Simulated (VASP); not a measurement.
SbAs: single point with PBEsol

The system is SbAs.

```
Sb As
1.0
     2.03156    1.17292    3.35466
    -2.03156    1.17292    3.35466
     0.00000   -2.34584    3.35466
Sb As
1 1
Cartesian
  0.0000 0.2000 5.0320
  0.0000 0.0000 0.0000
```

The cell isn't the ideal one: atom 1 (Sb) moved 0.2 Å along y.

- Program: VASP 6.6.1
- Task: single point
- Functional: PBEsol
- Potentials or basis: VASP PAW PBE potentials, release 64 (Sb, As)
- Cutoff: 520 eV
- k mesh: 10 × 10 × 10
- Occupations: gaussian, width 0.05 eV
- Spin: no spin polarisation

The pressure is 1.3 GPa, the largest force is 0.191 eV/Å and the band gap on the k mesh is none (metal or under the smearing width).

Forces on the atoms (eV/Å):
```
Sb   0.000  0.180 -0.064
As   0.000 -0.180  0.064
```

Stress tensor (GPa, compression positive):
```
 0.86  0.00  0.00
 0.00  2.53 -0.09
 0.00 -0.09  0.44
```

Levels at points of the mesh, in eV from the Fermi level:
```
           k point  band 1  band 2  band 3  band 4  band 5  band 6  band 7  band 8  band 9  band 10
(0.00, 0.00, 0.00)  -13.93   -4.71   -2.03   -1.79   -1.72    3.33    3.51    3.84    5.21     5.55
(0.50, 0.00, 0.00)  -11.48  -10.16   -1.56   -1.20   -0.32   -0.12    0.24    0.83    8.86     9.97
(0.00, 0.00, 0.50)  -11.65   -9.92   -1.49   -1.11   -0.47   -0.23    0.04    0.93    8.69    10.12
(0.50, 0.50, 0.00)  -11.19   -8.18   -6.09   -4.03   -4.01    2.04    5.91    6.03    7.83    10.11
(0.50, 0.00, 0.50)  -11.26   -7.88   -6.33   -4.13   -3.89    1.90    5.99    6.11    7.75    10.08
(0.50, 0.50, 0.50)  -11.44  -10.31   -1.35   -1.34   -0.15    0.19    0.21    0.89    8.89     9.96
```

It took 82 s on 1 thread of AMD EPYC 9R45 96-Core Processor (Zen 5), on a shared host, peak memory 0.28 GiB.

Caveat: the PAW data sets were made with another functional, which shifts forces and pressure a little. Spin-orbit coupling is left out, which matters for the levels of Sb.
